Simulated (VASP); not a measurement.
# KCl (Sylvite): heat capacity and expansion from phonons, part 4 of 6

Wanted: volume, bulk modulus and heat capacity of KCl (Sylvite) against temperature. The start is a cell from a database of measured crystal structures.

VASP 6.6.1; PBEsol; plane waves and PAW (K_sv, Cl).

So far. Step 6 (Static energy at fixed volume, volume scale 1.02): Little changed from the start: no atom moved by 0.005 Å and no cell edge by 0.1 %.

### Step 8. Static energy at fixed volume, volume scale 1.04

System of this step: KCl (Sylvite). It takes space group Fm-3m (No. 225, cubic). The conventional cell has a = 6.332 Å, b = 6.332 Å, c = 6.332 Å, α = 90.00°, β = 90.00°, γ = 90.00°. Nearest to K lie 6 Cl at 3.17 Å. Nearest to Cl lie 6 K at 3.17 Å. Farther neighbours and most contacts between anions are not listed.

INCAR

```
SYSTEM = KCl
PREC = Accurate
ENCUT = 400
EDIFF = 1E-08
NELM = 100
ISMEAR = 0
SIGMA = 0.05
LREAL = .FALSE.
ALGO = Normal
GGA = PS
NBANDS = 14
LORBIT = 11
LWAVE = .FALSE.
LCHARG = .FALSE.
KPAR = 12
IBRION = 2
NSW = 30
ISIF = 4
EDIFFG = -0.002
```

POSCAR

```
KCl
1.0
    0.0000000000      3.1660878532      3.1660878532
    3.1660878532      0.0000000000      3.1660878532
    3.1660878532      3.1660878532      0.0000000000
K Cl
1 1
Direct
    0.0000000000      0.0000000000      0.0000000000
    0.5000000000      0.5000000000      0.5000000000
```

KPOINTS

```
Automatic mesh
0
Gamma
9 9 9
0 0 0
```

Potentials, in the order of the species: K_sv and Cl (PBE family, release 64).

Launch:

```sh
$ mpirun -np 12 vasp_std
```

Output:

```text
[... set-up lines as in an earlier step ...]
 entering main loop
       N       E                     dE             d eps       ncg     rms          rms(c)
DAV:   1     0.835821661320E+02    0.83582E+02   -0.61765E+03   980   0.832E+02
DAV:   2    -0.221710456203E+01   -0.85799E+02   -0.79092E+02  1270   0.219E+02
DAV:   3    -0.710381561815E+01   -0.48867E+01   -0.48659E+01  1356   0.468E+01
DAV:   4    -0.727190624099E+01   -0.16809E+00   -0.16805E+00  1438   0.834E+00
[...]
DAV:  14    -0.701925702788E+01   -0.48488E-07   -0.60391E-08  1190   0.173E-03    0.865E-04
DAV:  15    -0.701925707118E+01   -0.43303E-07   -0.16837E-08  1262   0.727E-04    0.756E-05
DAV:  16    -0.701925707665E+01   -0.54720E-08   -0.86417E-10   664   0.209E-04
   1 F= -.70192571E+01 E0= -.70192571E+01  d E =-.701926E+01
[...]
reached required accuracy - stopping structural energy minimisation
```

Wall time 3.4 s (12 MPI ranks of Intel Xeon 6975P-C (Granite Rapids), shared host); peak memory 2.1 GiB; 33 s of CPU time.

OUTCAR, selected parts (step 8):

```text
  Total       -0.2603464     -0.2603464     -0.2603464     -0.0000000     -0.0000000      0.0000000
  in kB       -6.5714808     -6.5714808     -6.5714808     -0.0000000     -0.0000000      0.0000000
  external PRESSURE =      -6.5714808 kB  Pullay stress =       0.0000000 kB

 POSITION                                       TOTAL-FORCE (eV/Angst)
 -----------------------------------------------------------------------------------
      0.00000      0.00000      0.00000        -0.000000      0.000000     -0.000000
      3.16609      3.16609      3.16609         0.000000      0.000000      0.000000
 -----------------------------------------------------------------------------------
    total drift:                                0.000000      0.000000      0.000000

  FREE ENERGIE OF THE ION-ELECTRON SYSTEM (eV)
  ---------------------------------------------------
  free  energy   TOTEN  =        -7.0192570767 eV

  energy  without entropy=       -7.0192570767  energy(sigma->0) =       -7.01925708

[... 2 parts as in an earlier step ...]

[... 2 further parts left out ...]
[key lines of the parts left out:]
E-fermi :  -1.7006
```

Little changed from the start: no atom moved by 0.005 Å and no cell edge by 0.1 %.

### Step 9. Force constants in the supercell, volume scale 1.04

System of this step: KCl (Sylvite). The cell holds 54 atoms: 27 K and 27 Cl. Its edges and angles: a = 13.433 Å, b = 13.433 Å, c = 13.433 Å, α = 60.0°, β = 60.0°, γ = 60.0°. It derives from KCl (Sylvite), repeated 3×3×3.

INCAR

```
SYSTEM = KCl
PREC = Accurate
ENCUT = 400
EDIFF = 1E-07
NELM = 100
ISMEAR = 0
SIGMA = 0.05
LREAL = .FALSE.
ALGO = Normal
GGA = PS
NBANDS = 264
LWAVE = .FALSE.
LCHARG = .FALSE.
KPAR = 4
IBRION = 6
NSW = 1
NFREE = 2
POTIM = 0.015
ISIF = 0
ADDGRID = .TRUE.
```

POSCAR

```
KCl
1.0
    0.0000000000      9.4982635596      9.4982635596
    9.4982635596      0.0000000000      9.4982635596
    9.4982635596      9.4982635596      0.0000000000
K Cl
27 27
Direct
    0.0000000000      0.0000000000      0.0000000000
    0.0000000000      0.0000000000      0.3333333333
    0.0000000000      0.0000000000      0.6666666667
    0.0000000000      0.3333333333      0.0000000000
    0.0000000000      0.3333333333      0.3333333333
    0.0000000000      0.3333333333      0.6666666667
    0.0000000000      0.6666666667      0.0000000000
    0.0000000000      0.6666666667      0.3333333333
    0.0000000000      0.6666666667      0.6666666667
    0.3333333333      0.0000000000      0.0000000000
    0.3333333333      0.0000000000      0.3333333333
    0.3333333333      0.0000000000      0.6666666667
    0.3333333333      0.3333333333      0.0000000000
    0.3333333333      0.3333333333      0.3333333333
    0.3333333333      0.3333333333      0.6666666667
    0.3333333333      0.6666666667      0.0000000000
    0.3333333333      0.6666666667      0.3333333333
    0.3333333333      0.6666666667      0.6666666667
    0.6666666667      0.0000000000      0.0000000000
    0.6666666667      0.0000000000      0.3333333333
    0.6666666667      0.0000000000      0.6666666667
    0.6666666667      0.3333333333      0.0000000000
    0.6666666667      0.3333333333      0.3333333333
    0.6666666667      0.3333333333      0.6666666667
    0.6666666667      0.6666666667      0.0000000000
    0.6666666667      0.6666666667      0.3333333333
    0.6666666667      0.6666666667      0.6666666667
    0.1666666667      0.1666666667      0.1666666667
    0.1666666667      0.1666666667      0.5000000000
    0.1666666667      0.1666666667      0.8333333333
    0.1666666667      0.5000000000      0.1666666667
    0.1666666667      0.5000000000      0.5000000000
    0.1666666667      0.5000000000      0.8333333333
    0.1666666667      0.8333333333      0.1666666667
    0.1666666667      0.8333333333      0.5000000000
    0.1666666667      0.8333333333      0.8333333333
    0.5000000000      0.1666666667      0.1666666667
    0.5000000000      0.1666666667      0.5000000000
    0.5000000000      0.1666666667      0.8333333333
    0.5000000000      0.5000000000      0.1666666667
    0.5000000000      0.5000000000      0.5000000000
    0.5000000000      0.5000000000      0.8333333333
    0.5000000000      0.8333333333      0.1666666667
    0.5000000000      0.8333333333      0.5000000000
    0.5000000000      0.8333333333      0.8333333333
    0.8333333333      0.1666666667      0.1666666667
    0.8333333333      0.1666666667      0.5000000000
    0.8333333333      0.1666666667      0.8333333333
    0.8333333333      0.5000000000      0.1666666667
    0.8333333333      0.5000000000      0.5000000000
    0.8333333333      0.5000000000      0.8333333333
    0.8333333333      0.8333333333      0.1666666667
    0.8333333333      0.8333333333      0.5000000000
    0.8333333333      0.8333333333      0.8333333333
```

KPOINTS

```
Automatic mesh
0
Gamma
2 2 2
0 0 0
```

Launch:

```sh
$ mpirun -np 12 vasp_std
```

Output:

```text
[... set-up lines as in an earlier step ...]
 entering main loop
       N       E                     dE             d eps       ncg     rms          rms(c)
DAV:   1     0.324898795118E+04    0.32490E+04   -0.17013E+05  1584   0.119E+03
DAV:   2     0.126762868369E+03   -0.31222E+04   -0.30340E+04  1998   0.346E+02
DAV:   3    -0.184199168595E+03   -0.31096E+03   -0.30987E+03  2025   0.970E+01
DAV:   4    -0.195396320124E+03   -0.11197E+02   -0.11173E+02  2241   0.204E+01
[...]
DAV:  15    -0.189523446096E+03   -0.68113E-06   -0.14342E-06  1548   0.175E-03    0.891E-04
DAV:  16    -0.189523446544E+03   -0.44790E-06   -0.14094E-07  1251   0.639E-04    0.893E-04
DAV:  17    -0.189523446590E+03   -0.45762E-07   -0.40992E-08  1107   0.449E-04
   1 F= -.18952345E+03 E0= -.18952345E+03  d E =-.644577E-13
[...]
2 F= -.18952326E+03 E0= -.18952326E+03  d E =-.580620E-13
[...]
3 F= -.18952326E+03 E0= -.18952326E+03  d E =-.553921E-13
[...]
4 F= -.18952326E+03 E0= -.18952326E+03  d E =-.705076E-13
[...]
5 F= -.18952326E+03 E0= -.18952326E+03  d E =-.627421E-13
 Finite differences progress:
  Degree of freedom:   2/  2
  Displacement:        2/  2
  Total:               4/  4
```

It took 20 min on 12 MPI ranks; peak memory 19 GiB; 4.1 h of CPU time.

OUTCAR, selected parts (step 9):

```text
 POSITION                                       TOTAL-FORCE (eV/Angst)
 -----------------------------------------------------------------------------------
      0.00000      0.00000      0.00000         0.000155      0.000586      0.000586
      3.16609      3.16609      0.00000        -0.002231     -0.000000      0.000012
      6.33218      6.33218      0.00000         0.000159      0.000585     -0.000585
      3.16609      0.00000      3.16609        -0.002231      0.000012     -0.000000
      6.33218      3.16609      3.16609        -0.005842     -0.000000     -0.000000
      9.49826      6.33218      3.16609         0.000450      0.000664     -0.000000
      6.33218      0.00000      6.33218         0.000159     -0.000585      0.000585
      9.49826      3.16609      6.33218         0.000450     -0.000000      0.000664
     12.66435      6.33218      6.33218        -0.000017     -0.000001     -0.000001
      0.00000      3.16609      3.16609        -0.006524     -0.000000     -0.000000
      3.16609      6.33218      3.16609        -0.002231     -0.000012      0.000000
      6.33218      9.49826      3.16609         0.000454      0.000666     -0.000000
      3.16609      3.16609      6.33218        -0.002231     -0.000000     -0.000012
      6.33218      6.33218      6.33218         0.000159      0.000585      0.000585
[...]
-----------------------------------------------------------------------------------
    total drift:                               -0.000327      0.000000     -0.000004

  FREE ENERGIE OF THE ION-ELECTRON SYSTEM (eV)
  ---------------------------------------------------
  free  energy   TOTEN  =      -189.5232631197 eV

  energy  without entropy=     -189.5232631197  energy(sigma->0) =     -189.52326312

[... 1 part as in an earlier step ...]

[... 2 further parts left out ...]
[key lines of the parts left out:]
E-fermi :  -1.7227
```

### Step 10. Static energy at fixed volume, volume scale 0.98

System of this step: KCl (Sylvite). It takes space group Fm-3m (No. 225, cubic). The conventional cell has a = 6.208 Å, b = 6.208 Å, c = 6.208 Å, α = 90.00°, β = 90.00°, γ = 90.00°. Nearest to K lie 6 Cl at 3.10 Å. Nearest to Cl lie 6 K at 3.10 Å. Farther neighbours and most contacts between anions are not listed.

INCAR

```
SYSTEM = KCl
PREC = Accurate
ENCUT = 400
EDIFF = 1E-08
NELM = 100
ISMEAR = 0
SIGMA = 0.05
LREAL = .FALSE.
ALGO = Normal
GGA = PS
NBANDS = 14
LORBIT = 11
LWAVE = .FALSE.
LCHARG = .FALSE.
KPAR = 12
IBRION = 2
NSW = 30
ISIF = 4
EDIFFG = -0.002
```

POSCAR

```
KCl
1.0
    0.0000000000      3.1039916219      3.1039916219
    3.1039916219      0.0000000000      3.1039916219
    3.1039916219      3.1039916219      0.0000000000
K Cl
1 1
Direct
    0.0000000000      0.0000000000      0.0000000000
    0.5000000000      0.5000000000      0.5000000000
```

KPOINTS

```
Automatic mesh
0
Gamma
9 9 9
0 0 0
```

Launch:

```sh
$ mpirun -np 12 vasp_std
```

Output:

```text
[... set-up lines as in an earlier step ...]
 entering main loop
       N       E                     dE             d eps       ncg     rms          rms(c)
DAV:   1     0.878896002801E+02    0.87890E+02   -0.63799E+03   980   0.849E+02
DAV:   2    -0.215478902879E+01   -0.90044E+02   -0.84203E+02  1312   0.228E+02
DAV:   3    -0.709069757511E+01   -0.49359E+01   -0.49133E+01  1328   0.485E+01
DAV:   4    -0.726190887608E+01   -0.17121E+00   -0.17117E+00  1498   0.868E+00
[...]
DAV:  14    -0.702218800269E+01   -0.45199E-07   -0.38701E-08  1134   0.141E-03    0.852E-04
DAV:  15    -0.702218804244E+01   -0.39753E-07   -0.11971E-08  1194   0.667E-04    0.617E-05
DAV:  16    -0.702218804842E+01   -0.59740E-08   -0.85150E-10   628   0.204E-04
   1 F= -.70221880E+01 E0= -.70221880E+01  d E =-.702219E+01
[...]
reached required accuracy - stopping structural energy minimisation
```

It took 3.8 s on 12 MPI ranks; peak memory 2.1 GiB; 37 s of CPU time.

Parts of OUTCAR (step 10):

```text
  Total        0.1479248      0.1479248      0.1479248      0.0000000     -0.0000000     -0.0000000
  in kB        3.9624156      3.9624156      3.9624156      0.0000000     -0.0000000     -0.0000000
  external PRESSURE =       3.9624156 kB  Pullay stress =       0.0000000 kB

 POSITION                                       TOTAL-FORCE (eV/Angst)
 -----------------------------------------------------------------------------------
      0.00000      0.00000      0.00000        -0.000000     -0.000000     -0.000000
      3.10399      3.10399      3.10399         0.000000      0.000000      0.000000
 -----------------------------------------------------------------------------------
    total drift:                                0.000000      0.000000      0.000000

  FREE ENERGIE OF THE ION-ELECTRON SYSTEM (eV)
  ---------------------------------------------------
  free  energy   TOTEN  =        -7.0221880484 eV

  energy  without entropy=       -7.0221880484  energy(sigma->0) =       -7.02218805

[... 2 parts as in an earlier step ...]

[... 2 further parts left out ...]
[key lines of the parts left out:]
E-fermi :  -1.4809
```

Little changed from the start: no atom moved by 0.005 Å and no cell edge by 0.1 %.

### Step 11. Force constants in the supercell, volume scale 0.98

System of this step: KCl (Sylvite). The cell holds 54 atoms: 27 K and 27 Cl. Its edges and angles: a = 13.169 Å, b = 13.169 Å, c = 13.169 Å, α = 60.0°, β = 60.0°, γ = 60.0°. It derives from KCl (Sylvite), repeated 3×3×3.

INCAR

```
SYSTEM = KCl
PREC = Accurate
ENCUT = 400
EDIFF = 1E-07
NELM = 100
ISMEAR = 0
SIGMA = 0.05
LREAL = .FALSE.
ALGO = Normal
GGA = PS
NBANDS = 264
LWAVE = .FALSE.
LCHARG = .FALSE.
KPAR = 4
IBRION = 6
NSW = 1
NFREE = 2
POTIM = 0.015
ISIF = 0
ADDGRID = .TRUE.
```

POSCAR

```
KCl
1.0
    0.0000000000      9.3119748657      9.3119748657
    9.3119748657      0.0000000000      9.3119748657
    9.3119748657      9.3119748657      0.0000000000
K Cl
27 27
Direct
    0.0000000000      0.0000000000      0.0000000000
    0.0000000000      0.0000000000      0.3333333333
    0.0000000000      0.0000000000      0.6666666667
    0.0000000000      0.3333333333      0.0000000000
    0.0000000000      0.3333333333      0.3333333333
    0.0000000000      0.3333333333      0.6666666667
    0.0000000000      0.6666666667      0.0000000000
    0.0000000000      0.6666666667      0.3333333333
    0.0000000000      0.6666666667      0.6666666667
    0.3333333333      0.0000000000      0.0000000000
    0.3333333333      0.0000000000      0.3333333333
    0.3333333333      0.0000000000      0.6666666667
    0.3333333333      0.3333333333      0.0000000000
    0.3333333333      0.3333333333      0.3333333333
    0.3333333333      0.3333333333      0.6666666667
    0.3333333333      0.6666666667      0.0000000000
    0.3333333333      0.6666666667      0.3333333333
    0.3333333333      0.6666666667      0.6666666667
    0.6666666667      0.0000000000      0.0000000000
    0.6666666667      0.0000000000      0.3333333333
    0.6666666667      0.0000000000      0.6666666667
    0.6666666667      0.3333333333      0.0000000000
    0.6666666667      0.3333333333      0.3333333333
    0.6666666667      0.3333333333      0.6666666667
    0.6666666667      0.6666666667      0.0000000000
    0.6666666667      0.6666666667      0.3333333333
    0.6666666667      0.6666666667      0.6666666667
    0.1666666667      0.1666666667      0.1666666667
    0.1666666667      0.1666666667      0.5000000000
    0.1666666667      0.1666666667      0.8333333333
    0.1666666667      0.5000000000      0.1666666667
    0.1666666667      0.5000000000      0.5000000000
    0.1666666667      0.5000000000      0.8333333333
    0.1666666667      0.8333333333      0.1666666667
    0.1666666667      0.8333333333      0.5000000000
    0.1666666667      0.8333333333      0.8333333333
    0.5000000000      0.1666666667      0.1666666667
    0.5000000000      0.1666666667      0.5000000000
    0.5000000000      0.1666666667      0.8333333333
    0.5000000000      0.5000000000      0.1666666667
    0.5000000000      0.5000000000      0.5000000000
    0.5000000000      0.5000000000      0.8333333333
    0.5000000000      0.8333333333      0.1666666667
    0.5000000000      0.8333333333      0.5000000000
    0.5000000000      0.8333333333      0.8333333333
    0.8333333333      0.1666666667      0.1666666667
    0.8333333333      0.1666666667      0.5000000000
    0.8333333333      0.1666666667      0.8333333333
    0.8333333333      0.5000000000      0.1666666667
    0.8333333333      0.5000000000      0.5000000000
    0.8333333333      0.5000000000      0.8333333333
    0.8333333333      0.8333333333      0.1666666667
    0.8333333333      0.8333333333      0.5000000000
    0.8333333333      0.8333333333      0.8333333333
```

KPOINTS

```
Automatic mesh
0
Gamma
2 2 2
0 0 0
```

Launch:

```sh
$ mpirun -np 12 vasp_std
```

Output:

```text
[... set-up lines as in an earlier step ...]
 entering main loop
       N       E                     dE             d eps       ncg     rms          rms(c)
DAV:   1     0.327757531382E+04    0.32776E+04   -0.17164E+05  1584   0.120E+03
DAV:   2     0.124473222636E+03   -0.31531E+04   -0.30601E+04  1989   0.350E+02
DAV:   3    -0.183759770919E+03   -0.30823E+03   -0.30713E+03  2025   0.974E+01
DAV:   4    -0.195129862639E+03   -0.11370E+02   -0.11344E+02  2232   0.206E+01
[...]
DAV:  14    -0.189601857787E+03    0.18845E-05   -0.59716E-06  2025   0.497E-03    0.156E-03
DAV:  15    -0.189601857524E+03    0.26235E-06   -0.82935E-07  1665   0.151E-03    0.851E-04
DAV:  16    -0.189601857607E+03   -0.82822E-07   -0.61068E-08  1206   0.498E-04
   1 F= -.18960186E+03 E0= -.18960186E+03  d E =-.154877E-14
[...]
2 F= -.18960162E+03 E0= -.18960162E+03  d E =-.137162E-14
[...]
3 F= -.18960162E+03 E0= -.18960162E+03  d E =-.133329E-14
[...]
4 F= -.18960163E+03 E0= -.18960163E+03  d E =-.133387E-14
[...]
5 F= -.18960163E+03 E0= -.18960163E+03  d E =-.138436E-14
 Finite differences progress:
  Degree of freedom:   2/  2
  Displacement:        2/  2
  Total:               4/  4
```

Elapsed: 20 min, on 12 MPI ranks; peak memory 19 GiB; 4 h of CPU time.

OUTCAR, selected parts (step 11):

```text
 POSITION                                       TOTAL-FORCE (eV/Angst)
 -----------------------------------------------------------------------------------
      0.00000      0.00000      0.00000         0.000143      0.000719      0.000719
      3.10399      3.10399      0.00000        -0.002242     -0.000000      0.000018
      6.20798      6.20798      0.00000         0.000148      0.000720     -0.000720
      3.10399      0.00000      3.10399        -0.002242      0.000018     -0.000000
      6.20798      3.10399      3.10399        -0.008918     -0.000000     -0.000000
      9.31197      6.20798      3.10399         0.000549      0.000891     -0.000000
      6.20798      0.00000      6.20798         0.000148     -0.000720      0.000720
      9.31197      3.10399      6.20798         0.000549     -0.000000      0.000891
     12.41597      6.20798      6.20798        -0.000028     -0.000001     -0.000001
      0.00000      3.10399      3.10399        -0.009784     -0.000000     -0.000000
      3.10399      6.20798      3.10399        -0.002242     -0.000018     -0.000000
      6.20798      9.31197      3.10399         0.000552      0.000893      0.000000
      3.10399      3.10399      6.20798        -0.002242     -0.000000     -0.000018
      6.20798      6.20798      6.20798         0.000148      0.000720      0.000720
[...]
-----------------------------------------------------------------------------------
    total drift:                                0.000587      0.000000     -0.000004

  FREE ENERGIE OF THE ION-ELECTRON SYSTEM (eV)
  ---------------------------------------------------
  free  energy   TOTEN  =      -189.6016298508 eV

  energy  without entropy=     -189.6016298508  energy(sigma->0) =     -189.60162985

[... 1 part as in an earlier step ...]

[... 2 further parts left out ...]
[key lines of the parts left out:]
E-fermi :  -1.4672
```

The vibrational free energy by temperature:

```tsv
temperature (K)	vibrational free energy (meV/atom)
0	21.7
40	21.3
80	18.0
120	11.2
160	1.48
200	-10.6
240	-24.6
280	-40.3
320	-57.5
360	-75.8
400	-95.4
440	-116
480	-137
520	-160
560	-183
600	-207
640	-231
680	-256
720	-282
760	-308
800	-335
840	-363
```

(Part 4 of 6 ends here.)

[Lines on the potential files, build, host, timing and source positions are cut from VASP's logs without a mark.]

[Logs are printed without paths, hosts, clocks, repeated set-up lines and the standing remarks that a program may print on its own settings, such as how far it seeks lower states.]

[Hosts, paths, dates, database ids (printed as entryN), source tags and the programs' standing remarks are cut or masked in the printed files.]

[In band tables of VASP the shares of atoms and orbitals are scaled to a sum of 1 inside the atoms' spheres.]
